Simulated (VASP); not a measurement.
# Which magnetic order does FeSi take?

Is FeSi a ferromagnet or an antiferromagnet at this level? The start is a cell from a database of measured crystal structures.

Program: VASP 6.6.1. Level of theory: PBE, spin-polarised, from parallel moments; plane waves and PAW (Fe, Si), in the first sound run; inputs show where later runs differ. Results are calculated unless marked as measured.

The database entry behind the starting cell differs from later determinations by our own check (an axis about 1.4 % long against later determinations), so it need not match the best structure at ambient conditions.

## (1) Set-up

The structure is cubic, space group P2_13 (No. 198). The conventional cell has a = 4.551 Å, b = 4.551 Å, c = 4.551 Å, α = 90.00°, β = 90.00°, γ = 90.00°. Nearest to Fe lie 7 Si at 2.32 to 2.55 Å. Si has 7 Fe at 2.32 to 2.55 Å nearest. Farther neighbours are not listed.

As a file:

```cif
data_structure
_symmetry_space_group_name_H-M 'P 1'
_symmetry_Int_Tables_number 1
_cell_length_a 4.5507
_cell_length_b 4.5507
_cell_length_c 4.5507
_cell_angle_alpha 90.000
_cell_angle_beta 90.000
_cell_angle_gamma 90.000
_cell_volume 94.24
loop_
_atom_site_label
_atom_site_type_symbol
_atom_site_fract_x
_atom_site_fract_y
_atom_site_fract_z
_atom_site_occupancy
Fe1 Fe 0.13652 0.13652 0.13652 1
Fe2 Fe 0.36348 0.86348 0.63652 1
Fe3 Fe 0.63652 0.36348 0.86348 1
Fe4 Fe 0.86348 0.63652 0.36348 1
Si5 Si 0.84240 0.84240 0.84240 1
Si6 Si 0.65760 0.15760 0.34240 1
Si7 Si 0.34240 0.65760 0.15760 1
Si8 Si 0.15760 0.34240 0.65760 1
```

## (2) Magnetic order, 8 atoms, start order ferro

Each run starts from other signs of the moments at the same geometry and cutoff; gentle mixing helps it keep them. Any wave vector in a name is a fraction of the reciprocal vectors of the first cell as typed.

Contents of INCAR:

```
SYSTEM = FeSi
PREC = Normal
ENCUT = 350
EDIFF = 1E-06
NELM = 150
ISMEAR = -1
SIGMA = 0.15
LREAL = .FALSE.
ALGO = Normal
GGA = PE
NBANDS = 38
ISPIN = 2
MAGMOM = 2.8 2.8 2.8 2.8 0 0 0 0
LASPH = .TRUE.
LMAXMIX = 4
LORBIT = 11
LWAVE = .FALSE.
LCHARG = .TRUE.
KPAR = 4
AMIX = 0.2
BMIX = 1E-04
AMIX_MAG = 0.8
BMIX_MAG = 1E-04
```

Contents of POSCAR:

```
FeSi
1.0
    4.5507000000      0.0000000000      0.0000000000
    0.0000000000      4.5507000000      0.0000000000
    0.0000000000      0.0000000000      4.5507000000
Fe Si
4 4
Direct
    0.1365200000      0.1365200000      0.1365200000
    0.3634800000      0.8634800000      0.6365200000
    0.6365200000      0.3634800000      0.8634800000
    0.8634800000      0.6365200000      0.3634800000
    0.8424000000      0.8424000000      0.8424000000
    0.6576000000      0.1576000000      0.3424000000
    0.3424000000      0.6576000000      0.1576000000
    0.1576000000      0.3424000000      0.6576000000
```

Contents of KPOINTS:

```
Automatic mesh
0
Gamma
10 10 10
0 0 0
```

PAW data sets: Fe and Si (PBE family, release 64).

Launch:

```console
> mpirun -np 4 vasp_std
```

The program printed:

```text
[banner, memory and clock lines left out]
running    4 mpi-ranks, on    1 nodes
 distrk:  each k-point on    1 cores,    4 groups
 distr:  one band on    1 cores,    1 groups

 POSCAR found type information on POSCAR FeSi
 POSCAR found :  2 types and       8 ions
 LDA part: xc-table for (Slater+PW92), standard interpolation
 POSCAR, INCAR and KPOINTS ok, starting setup
 FFT: planning ... GRIDC
 FFT: planning ... GRID_SOFT
 FFT: planning ... GRID
 WAVECAR not read
 entering main loop
       N       E                     dE             d eps       ncg     rms          rms(c)
DAV:   1     0.275441873685E+03    0.27544E+03   -0.14820E+04 11552   0.101E+03
DAV:   2    -0.433264400893E+02   -0.31877E+03   -0.29991E+03 11552   0.285E+02
DAV:   3    -0.640484877400E+02   -0.20722E+02   -0.19418E+02 13432   0.855E+01
DAV:   4    -0.649061084994E+02   -0.85762E+00   -0.84969E+00 15586   0.162E+01
DAV:   5    -0.649315154922E+02   -0.25407E-01   -0.25395E-01 14608   0.258E+00    0.313E+01
DAV:   6    -0.596655816263E+02    0.52659E+01   -0.33825E+01 17416   0.704E+01    0.120E+01
DAV:   7    -0.589991012419E+02    0.66648E+00   -0.36424E+00 17414   0.241E+01    0.863E+00
DAV:   8    -0.588157940569E+02    0.18331E+00   -0.48172E-01 15566   0.393E+00    0.408E+00
DAV:   9    -0.587650095512E+02    0.50785E-01   -0.20386E-01 15216   0.371E+00    0.115E+00
DAV:  10    -0.587667488014E+02   -0.17393E-02   -0.21090E-02 16552   0.124E+00    0.752E-01
DAV:  11    -0.587645427633E+02    0.22060E-02   -0.46818E-03 16618   0.665E-01    0.395E-01
DAV:  12    -0.587648834309E+02   -0.34067E-03   -0.15442E-03 15404   0.355E-01    0.178E-01
DAV:  13    -0.587650641209E+02   -0.18069E-03   -0.34507E-04 15756   0.157E-01    0.853E-02
DAV:  14    -0.587650304098E+02    0.33711E-04   -0.16457E-04 15714   0.997E-02    0.402E-02
DAV:  15    -0.587650447268E+02   -0.14317E-04   -0.34634E-05 16306   0.489E-02    0.286E-02
DAV:  16    -0.587650526085E+02   -0.78817E-05   -0.17519E-05 17418   0.431E-02    0.249E-02
DAV:  17    -0.587650611084E+02   -0.84999E-05   -0.24216E-05 17980   0.591E-02    0.173E-02
DAV:  18    -0.587650660924E+02   -0.49840E-05   -0.34964E-05 18120   0.693E-02    0.823E-03
DAV:  19    -0.587650683049E+02   -0.22125E-05   -0.10279E-05 17280   0.304E-02    0.458E-03
DAV:  20    -0.587650683508E+02   -0.45828E-07   -0.19903E-06  6834   0.158E-02
   1 F= -.58765068E+02 E0= -.58491442E+02  d E =-.547252E+00  mag=     2.4030
```

Wall time 29 s (4 MPI ranks of Intel Xeon 6975P-C (Granite Rapids), shared host); peak memory 1.2 GiB.

Lines that name or quote the potential files are left out of all logs, and their timing lines are given in words.

From OUTCAR (step 2):

```text
ion  position               nearest neighbor table
   1  0.137  0.137  0.137-   5 2.32   6 2.37   7 2.37   8 2.37   7 2.55   8 2.55   6 2.55   3 2.79
                             4 2.79   2 2.79   2 2.79   4 2.79   3 2.79
   2  0.363  0.863  0.637-   6 2.32   5 2.37   7 2.37   8 2.37   7 2.55   8 2.55   5 2.55   1 2.79
                             1 2.79   3 2.79   3 2.79   4 2.79   4 2.79
   3  0.637  0.363  0.863-   7 2.32   6 2.37   5 2.37   8 2.37   8 2.55   6 2.55   5 2.55   1 2.79
                             4 2.79   2 2.79   2 2.79   4 2.79   1 2.79
   4  0.863  0.637  0.363-   8 2.32   6 2.37   7 2.37   5 2.37   6 2.55   5 2.55   7 2.55   1 2.79
                             3 2.79   2 2.79   1 2.79   2 2.79   3 2.79
   5  0.842  0.842  0.842-   1 2.32   2 2.37   3 2.37   4 2.37   3 2.55   4 2.55   2 2.55   6 2.82
                             7 2.82   8 2.82   6 2.82   8 2.82   7 2.82
   6  0.658  0.158  0.342-   2 2.32   1 2.37   3 2.37   4 2.37   3 2.55   4 2.55   1 2.55   8 2.82
                             5 2.82   5 2.82   7 2.82   7 2.82   8 2.82
   7  0.342  0.658  0.158-   3 2.32   2 2.37   1 2.37   4 2.37   4 2.55   2 2.55   1 2.55   8 2.82
                             5 2.82   8 2.82   6 2.82   6 2.82   5 2.82
   8  0.158  0.342  0.658-   4 2.32   2 2.37   3 2.37   1 2.37   2 2.55   1 2.55   3 2.55   7 2.82
                             5 2.82   7 2.82   5 2.82   6 2.82   6 2.82

  LATTYP: Found a simple cubic cell.
 ALAT       =     4.5507000000

 Subroutine GETGRP returns: Found 12 space group operations
 (whereof  3 operations were pure point group operations)

The static configuration has the point symmetry C_3 .
 The point group associated with its full space group is T   .

 Found     76 irreducible k-points:

   k-points           NKPTS =     76   k-points in BZ     NKDIM =     76   number of bands    NBANDS=     38

   dimension x,y,z NGX =    24 NGY =   24 NGZ =   24
   dimension x,y,z NGXF=    48 NGYF=   48 NGZF=   48

   ENCUT  =  350.0 eV  25.72 Ry    5.07 a.u.   6.94  6.94  6.94*2*pi/ulx,y,z

   NELECT =      48.0000    total number of electrons

 k-points in reciprocal lattice and weights: Automatic mesh
   0.00000000  0.00000000  0.00000000       0.001
   0.10000000  0.00000000  0.00000000       0.006
   0.20000000  0.00000000  0.00000000       0.006
   0.30000000  0.00000000  0.00000000       0.006
   0.40000000  0.00000000  0.00000000       0.006
   0.50000000  0.00000000  0.00000000       0.003
   0.10000000  0.10000000  0.00000000       0.012
   0.20000000  0.10000000  0.00000000       0.012
  -0.10000000  0.20000000  0.00000000       0.012
[...]
0.50000000  0.50000000  0.40000000       0.006
   0.50000000  0.50000000  0.50000000       0.001

 average (electrostatic) potential at core
       1 -40.1582       2 -40.1582       3 -40.1582       4 -40.1582       5 -80.5617
       6 -80.5617       7 -80.5617       8 -80.5617

 E-fermi :   8.9762

 spin component 1
 k-point     1 :       0.0000    0.0000    0.0000
  band No.  band energies     occupation
    ...
     20       8.3706      0.98266
     21       8.3706      0.98266
     22       8.3706      0.98266
     23       8.4957      0.96095
     24       8.4957      0.96095
     25       9.1643      0.22203
     26       9.1643      0.22203
     27       9.1643      0.22203
     28      11.4932      0.00000
     29      11.4932      0.00000
    ...

 k-point     2 :       0.1000    0.0000    0.0000
  band No.  band energies     occupation
    ...
     20       8.2732      0.99087
     21       8.2838      0.99020
     22       8.4767      0.96545
     23       8.4960      0.96090
     24       8.5054      0.95848
     25       9.0150      0.43572
     26       9.1362      0.25608
     27       9.3853      0.06138
     28      11.1296      0.00000
     29      11.2950      0.00000
    ...

 k-point     3 :       0.2000    0.0000    0.0000
  band No.  band energies     occupation
    ...
     21       8.2155      0.99376
     22       8.4235      0.97551
     23       8.4982      0.96034
     24       8.5864      0.93077
     25       8.9129      0.60393
     26       9.0556      0.37073
     27       9.7558      0.00550
     28      10.8219      0.00000
     29      10.9765      0.00000
     30      11.2720      0.00000
    ...

 k-point     4 :       0.3000    0.0000    0.0000
  band No.  band energies     occupation
    ...
     22       8.3541      0.98444
     23       8.5131      0.95637
     24       8.5644      0.93965
     25       8.8593      0.68556
     26       8.9355      0.56751
     27      10.0521      0.00077
     28      10.6415      0.00002
     29      10.6726      0.00001
     30      10.9193      0.00000
     31      11.6999      0.00000
    ...

 k-point     5 :       0.4000    0.0000    0.0000
  band No.  band energies     occupation
    ...
     22       8.2863      0.99004
     23       8.5470      0.94592
     24       8.5495      0.94506
     25       8.7991      0.76511
     26       8.8067      0.75588
     27      10.1134      0.00051
     28      10.4071      0.00007
     29      10.5620      0.00003
     30      10.6983      0.00001
     31      12.5480      0.00000
    ...

 k-point     6 :       0.5000    0.0000    0.0000
  band No.  band energies     occupation
    ...
     22       8.2278      0.99323
     23       8.5692      0.93780
     24       8.5692      0.93780
     25       8.7470      0.82173
     26       8.7470      0.82173
     27      10.2123      0.00026
     28      10.2123      0.00026
     29      10.5805      0.00002
     30      10.5805      0.00002
     31      13.3838      0.00000
    ...

  Total       -6.9239701     -6.9239701     -6.9239701     -0.0000000     -0.0000000     -0.0000000
  in kB     -117.7148215   -117.7148215   -117.7148215     -0.0000000     -0.0000000     -0.0000000
  external PRESSURE =    -117.7148215 kB  Pullay stress =       0.0000000 kB

  energy-cutoff  :      350.00
  volume of cell :       94.24
      direct lattice vectors                 reciprocal lattice vectors
     4.550700000  0.000000000  0.000000000     0.219746413  0.000000000  0.000000000
     0.000000000  4.550700000  0.000000000     0.000000000  0.219746413  0.000000000
     0.000000000  0.000000000  4.550700000     0.000000000  0.000000000  0.219746413

 POSITION                                       TOTAL-FORCE (eV/Angst)
 -----------------------------------------------------------------------------------
      0.62126      0.62126      0.62126        -0.043192     -0.043192     -0.043192
      1.65409      3.92944      2.89661         0.043192      0.043192     -0.043192
      2.89661      1.65409      3.92944        -0.043192      0.043192      0.043192
      3.92944      2.89661      1.65409         0.043192     -0.043192      0.043192
      3.83351      3.83351      3.83351        -0.018044     -0.018044     -0.018044
      2.99254      0.71719      1.55816         0.018044      0.018044     -0.018044
      1.55816      2.99254      0.71719        -0.018044      0.018044      0.018044
      0.71719      1.55816      2.99254         0.018044     -0.018044      0.018044
 -----------------------------------------------------------------------------------
    total drift:                               -0.000001      0.000000     -0.000000

  FREE ENERGIE OF THE ION-ELECTRON SYSTEM (eV)
  ---------------------------------------------------
  free  energy   TOTEN  =       -58.7650683508 eV

  energy  without entropy=      -58.2178160178  energy(sigma->0) =      -58.49144218

 total charge
# of ion       s       p       d       tot
------------------------------------------
    1        0.411   0.575   6.480   7.466
    2        0.411   0.575   6.480   7.466
    3        0.411   0.575   6.480   7.466
    4        0.411   0.575   6.480   7.466
    5        0.736   0.859   0.000   1.595
    6        0.736   0.859   0.000   1.595
    7        0.736   0.859   0.000   1.595
    8        0.736   0.859   0.000   1.595
--------------------------------------------------
tot          4.590   5.736  25.919  36.244

 magnetization (x)
# of ion       s       p       d       tot
------------------------------------------
    1       -0.000  -0.003   0.670   0.667
    2       -0.000  -0.003   0.670   0.667
    3       -0.000  -0.003   0.670   0.667
    4       -0.000  -0.003   0.670   0.667
    5       -0.008  -0.024   0.000  -0.032
    6       -0.008  -0.024   0.000  -0.032
    7       -0.008  -0.024   0.000  -0.032
    8       -0.008  -0.024   0.000  -0.032
--------------------------------------------------
tot         -0.033  -0.108   2.679   2.538

[... 6 further parts left out ...]
```

The magnetic state follows from one typed start and may not be the lowest.

Numbers from this step:

```
electronic cycles                                 : 20
electrons                                         : 48
free energy (TOTEN)                               : -58.7651 eV
energy at zero smearing                           : -58.4914 eV
Fermi energy                                      : 8.976 eV
moment of the cell, from the last line of the log : 2.403 μB
metallic                                          : yes
```

Spin moment in the PAW sphere by atom:

| atom | spin moment in the PAW sphere (μB) |
| --- | --- |
| Fe1 | 0.667 |
| Fe2 | 0.667 |
| Fe3 | 0.667 |
| Fe4 | 0.667 |
| Si5 | -0.032 |
| Si6 | -0.032 |
| Si7 | -0.032 |
| Si8 | -0.032 |

Spin density in the ac plane at fractional y = 0.137, with atoms of Fe and Si within 0.2 Å of it.

Ten even steps from '_' (-0.10 × 1e-1 e/Å³) to '@' (9.20 × 1e-1 e/Å³), each cell a mean:
```
____________________________
____________________________
____________________________
____________________________
____________________________
____________________________
____________________________
____________________________
____________________________
__....______________________
..==++::____________________
--%%@@++..__________________
::**%%==..__________________
..::--..____________________
```
Columns run along a (4.6 Å), rows up along c (4.6 Å). Atoms in or near the plane, at fractional coordinates: Fe at (0.14, 0.14), Si at (0.66, 0.34).

Valence density in the ac plane at fractional y = 0.137, with atoms of Fe and Si within 0.2 Å of it. It is the smooth field of the valence electrons, not physical close to the nuclei.

Ten steps, logarithmic in the rise over the least value, from '0' (0.0 e/Å³) to '9' (7.4 e/Å³), each cell a mean:
```
44443333333333
33433333343333
33333333333333
33444333333333
33444333333333
33444333333322
33333334443333
33333344333333
33333344202433
45644344212444
68875334333444
79986333444444
79985333333334
57764333333334
```
Columns run along a (4.6 Å), rows up along c (4.6 Å). Atoms in or near the plane, at fractional coordinates: Fe at (0.14, 0.14), Si at (0.66, 0.34).

The largest moment at the end is 0.67 μB, and the moments of the cell sum to 2.40 μB.

(Part 1 of 3 ends here.)

[Lines on the potential files, build, host, timing and source positions are cut from VASP's logs without a mark.]

[Logs are printed without paths, hosts, clocks, repeated set-up lines and the standing remarks that a program may print on its own settings, such as how far it seeks lower states.]

[Hosts, paths, dates, database ids (printed as entryN), source tags and the programs' standing remarks are cut or masked in the printed files.]

[Runs that stopped without an error message from VASP are left out.]

[In band tables of VASP the shares of atoms and orbitals are scaled to a sum of 1 inside the atoms' spheres.]
